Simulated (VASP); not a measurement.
# Ir in VASP: single point with PBEsol

Aim: the single point of Ir with PBEsol.

Program: VASP 6.6.1. These are calculated values, not measurements. Logs are shortened: lines on timing, memory, paths and dates and some standing lists are left out, and cuts for length are marked.

## 1. The cell of the first run

The cell holds a slab with vacuum, 8 atoms: a = 2.709 Å, b = 3.831 Å, c = 26.409 Å, α = 90.00°, β = 90.00°, γ = 135.00°.

## 2. Single point, PBEsol

Contents of INCAR:

```
ALGO     = Normal         # electronic algorithm
EDIFF    = 1E-6           # SCF threshold, eV
ENCUT    = 520            # plane-wave cutoff, eV
GGA      = PS             # functional
ISIF     = 2              # what is computed and relaxed
ISMEAR   = -1             # smearing method
LASPH    = T              # aspherical terms in the spheres
LCHARG   = F              # write CHGCAR
LREAL    = F              # projectors in reciprocal space
LWAVE    = F              # write WAVECAR
NBANDS   = 46             # bands
NELM     = 60             # most SCF steps
PREC     = Accurate       # precision mode
SIGMA    = 0.05           # smearing width, eV
```

Contents of KPOINTS:

```
k-points
0
Gamma
  16 16 1
```

Contents of POSCAR:

```
Ir
1.0
    2.7090675001      0.0000000000      0.0000000000
   -2.7090675001      2.7090675001      0.0000000000
    0.0000000000      0.0000000000     26.4092000000
Ir
8
Direct
    1.0000000000      1.0000000000      0.7505449029
    1.0000000000      0.5000000000      0.6820332136
    1.0000000000      1.0000000000      0.6088087012
    1.0000000000      0.5000000000      0.5362676640
    1.0000000000      1.0000000000      0.4637323360
    1.0000000000      0.5000000000      0.3911912988
    1.0000000000      1.0000000000      0.3179667864
    1.0000000000      0.5000000000      0.2494550971
```

Potentials or basis: VASP PAW PBE potentials, release 64 (Ir).

Started as:

```console
> cat potpaw_PBE.64/Ir/POTCAR > POTCAR
> mpirun -np 1 vasp_std > vasp.out
```

OUTCAR:

```text
EDIFF = 1E-6
   ENCUT = 520
   GGA = PS
   ISIF = 2
   ISMEAR = -1
   LASPH = T
   LREAL = F
   NELM = 60
   PREC = Accurate

 ion  position               nearest neighbor table
   1  0.000  0.000  0.751-   2 2.64   2 2.64   2 2.64   2 2.64
   2  0.000  0.500  0.682-   1 2.64   1 2.64   1 2.64   1 2.64   3 2.72   3 2.72   3 2.72   3 2.72

   3  0.000  0.000  0.609-   4 2.71   4 2.71   4 2.71   4 2.71   2 2.72   2 2.72   2 2.72   2 2.72

   4  0.000  0.500  0.536-   5 2.71   5 2.71   5 2.71   5 2.71   3 2.71   3 2.71   3 2.71   3 2.71

   5  0.000  0.000  0.464-   4 2.71   4 2.71   4 2.71   4 2.71   6 2.71   6 2.71   6 2.71   6 2.71

   6  0.000  0.500  0.391-   5 2.71   5 2.71   5 2.71   5 2.71   7 2.72   7 2.72   7 2.72   7 2.72

   7  0.000  0.000  0.318-   8 2.64   8 2.64   8 2.64   8 2.64   6 2.72   6 2.72   6 2.72   6 2.72

   8  0.000  0.500  0.249-   7 2.64   7 2.64   7 2.64   7 2.64

  LATTYP: Found a simple tetragonal cell.
 ALAT       =     2.7090675001
 C/A-ratio  =     9.7484466515

  Lattice vectors:

 A1 = (   0.0000000000,   2.7090675001,   0.0000000000)
 A2 = (  -2.7090675001,   0.0000000000,   0.0000000000)
 A3 = (   0.0000000000,   0.0000000000,  26.4092000000)

Analysis of symmetry for initial positions (statically):
=====================================================================
 Subroutine PRICEL returns:
 Original cell was already a primitive cell.

 Routine SETGRP: Setting up the symmetry group for a
 simple tetragonal supercell.

 Subroutine GETGRP returns: Found 16 space group operations
 (whereof  8 operations were pure point group operations)
 out of a pool of 16 trial point group operations.

The static configuration has the point symmetry C_4v.
 The point group associated with its full space group is D_4h.

Analysis of symmetry for dynamics (positions and initial velocities):
=====================================================================
 Subroutine PRICEL returns:
 Original cell was already a primitive cell.

 Routine SETGRP: Setting up the symmetry group for a
 simple tetragonal supercell.

 Subroutine GETGRP returns: Found 16 space group operations
 (whereof  8 operations were pure point group operations)
 out of a pool of 16 trial point group operations.

The dynamic configuration has the point symmetry C_4v.
 The point group associated with its full space group is D_4h.

[... 106 lines left out ...]
   LSORBIT =      F    spin-orbit coupling
   LASPH  =      T    aspherical Exc in radial PAW
   ENCUT  =  520.0 eV  38.22 Ry    6.18 a.u.   5.04  7.12 49.10*2*pi/ulx,y,z
   NELM   =     60;   NELMIN=  2; NELMDL= -5     # of ELM steps
   EDIFF  = 0.1E-05   stopping-criterion for ELM
   LREAL  =      F    real-space projection
[... 7 lines left out ...]
   TEBEG  =    0.0;   TEEND  =   0.0 temperature during run
   PSTRESS=    0.0 pullay stress
   NELECT =      72.0000    total number of electrons
   NUPDOWN=      -1.0000    fix difference up-down
   EMIN   =  10.00;   EMAX   =-10.00  energy-range for DOS
   EFERMI =   0.00;   METHOD = LEGACY
   ISMEAR =    -1;   SIGMA  =   0.05  broadening in eV -4-tet -1-fermi 0-gaus
   EFERMI_NEDOS =   21; number of points for ismear=-14 and -15
   IALGO  =     38    algorithm
   IMIX   =      4    mixing-type and parameters
     AMIX     =   0.40;   BMIX     =  1.00
     AMIX_MAG =   1.60;   BMIX_MAG =  1.00
  volume/ion in A,a.u.               =      24.23       163.49
  Fermi-wavevector in a.u.,A,eV,Ry     =   1.176849  2.223922 18.843705  1.384973
  Thomas-Fermi vector in A             =   2.313206
   LORBIT       =      0    0 simple, 1 ext, 2 COOP (PROOUT), +10 PAW based schemes
   GGA     = PS    functional components
   LHFCALC =     F    Hartree Fock is set to
   AEXX    =    0.0000 exact exchange contribution
   IVDW    =     0    specifies the selected vdW correction
   LEPSILON=     F    determine dielectric tensor
   LRPA    =     F    only Hartree local field effects (RPA)
 non-spin polarized calculation
  energy-cutoff  :      520.00
  volume of cell :      193.82
 maximum number of plane-waves:      5261
   NGX = 11   NGY = 15   NGZ = 99

 number of electron      72.0000005 magnetization

 Free energy of the ion-electron system (eV)
  ---------------------------------------------------
  ext. energy  EPLUGINS =         0.00000000
  ---------------------------------------------------
  free energy    TOTEN  =       -75.54550720 eV

  energy without entropy =      -75.46879090  energy(sigma->0) =      -75.50714905

 E-fermi :   3.5924     XC(G=0):  -8.9625

 val. band max:        3.5880261676   @ k =   0.2500   0.0000   0.0000
 cond. band min:       3.6041073981   @ k =   0.0625   0.0000   0.0000
 fundamental gap:      0.0160812305
 Fermi energy:         3.5923639951

 k-point     1 :       0.0000    0.0000    0.0000
  band No.  band energies     occupation
      1      -7.4464      2.00000
      2      -6.8646      2.00000
      3      -5.9551      2.00000
      4      -4.8451      2.00000
      5      -4.3087      2.00000
      6      -4.1804      2.00000
[... 1165 lines left out ...]
     45       9.1589      0.00000
     46       9.1589      0.00000

 [... further k-points ...]

------------------------ aborting loop because EDIFF is reached ----------------------------------------

  FORCE on cell =-STRESS in cart. coord.  units (eV):
  Direction    XX          YY          ZZ          XY          YZ          ZX
  --------------------------------------------------------------------------------------
  -------------------------------------------------------------------------------------
  Total       -2.7366595     -2.7366595      0.6054544      0.0000000     -0.0000000      0.0000000
  in kB      -22.6222841    -22.6222841      5.0049200      0.0000000     -0.0000000      0.0000000
  external PRESSURE =     -13.4132161 kB  Pullay stress =       0.0000000 kB

 VOLUME and BASIS-vectors are now :
 -----------------------------------------------------------------------------
  energy-cutoff  :      520.00
  volume of cell :      193.82
      direct lattice vectors                 reciprocal lattice vectors
     2.709067500  0.000000000  0.000000000     0.369130706  0.369130706  0.000000000
    -2.709067500  2.709067500  0.000000000     0.000000000  0.369130706  0.000000000
     0.000000000  0.000000000 26.409200000     0.000000000  0.000000000  0.037865592

 POSITION                                       TOTAL-FORCE (eV/Angst)
 -----------------------------------------------------------------------------------
      0.00000      0.00000     19.82129         0.000000     -0.000000      0.074650
     -1.35453      1.35453     18.01195        -0.000000      0.000000     -0.008976
      0.00000      0.00000     16.07815        -0.000000     -0.000000     -0.007202
     -1.35453      1.35453     14.16240         0.000000     -0.000000     -0.101525
      0.00000      0.00000     12.24680         0.000000     -0.000000      0.101525
     -1.35453      1.35453     10.33105         0.000000      0.000000      0.007202
      0.00000      0.00000      8.39725         0.000000      0.000000      0.008976
     -1.35453      1.35453      6.58791        -0.000000      0.000000     -0.074650
 -----------------------------------------------------------------------------------
    total drift:                               -0.000000      0.000000      0.000000

  FREE ENERGIE OF THE ION-ELECTRON SYSTEM (eV)
  ---------------------------------------------------
  free  energy   TOTEN  =       -75.5455072048 eV

  energy  without entropy=      -75.4687908980  energy(sigma->0) =      -75.50714905
```

OSZICAR:

```text
N       E                     dE             d eps       ncg     rms          rms(c)
DAV:   1     0.790200724466E+03    0.79020E+03   -0.31231E+04  4148   0.146E+03
DAV:   2    -0.169844536320E+02   -0.80719E+03   -0.75624E+03  4188   0.452E+02
DAV:   3    -0.773200510120E+02   -0.60336E+02   -0.55518E+02  5472   0.124E+02
[... 21 lines left out ...]
DAV:  25    -0.755454980964E+02    0.10662E-04   -0.19762E-05  5298   0.237E-02    0.328E-02
DAV:  26    -0.755454989548E+02   -0.85832E-06   -0.28092E-05  4674   0.346E-02    0.108E-02
DAV:  27    -0.755455007902E+02   -0.18354E-05   -0.59401E-06  4318   0.214E-02    0.890E-03
DAV:  28    -0.755455066468E+02   -0.58566E-05   -0.20082E-06  2784   0.148E-02    0.699E-03
DAV:  29    -0.755455072048E+02   -0.55793E-06   -0.87773E-07  2136   0.880E-03
   1 F= -.75545507E+02 E0= -.75507149E+02  d E =-.767163E-01
```

It took 18 min on 1 thread of AMD EPYC 7R43 (Zen 3), shared host; peak memory 0.46 GiB.

What came out:

```
Free energy            : -75.5455 eV
Largest force          : 0.102 eV/Å
Band gap on the k mesh : zero (bands 36 and 37 overlap by 2.40 eV)
```

Forces on the atoms (eV/Å):
```
Ir   0.000  0.000  0.075
Ir   0.000  0.000 -0.009
Ir   0.000  0.000 -0.007
Ir   0.000  0.000 -0.102
Ir   0.000  0.000  0.102
Ir   0.000  0.000  0.007
Ir   0.000  0.000  0.009
Ir   0.000  0.000 -0.075
```

Caveat: the PAW data sets were made with another functional, which shifts forces and pressure a little; spin-orbit coupling is left out, which moves the levels of the heavy elements.
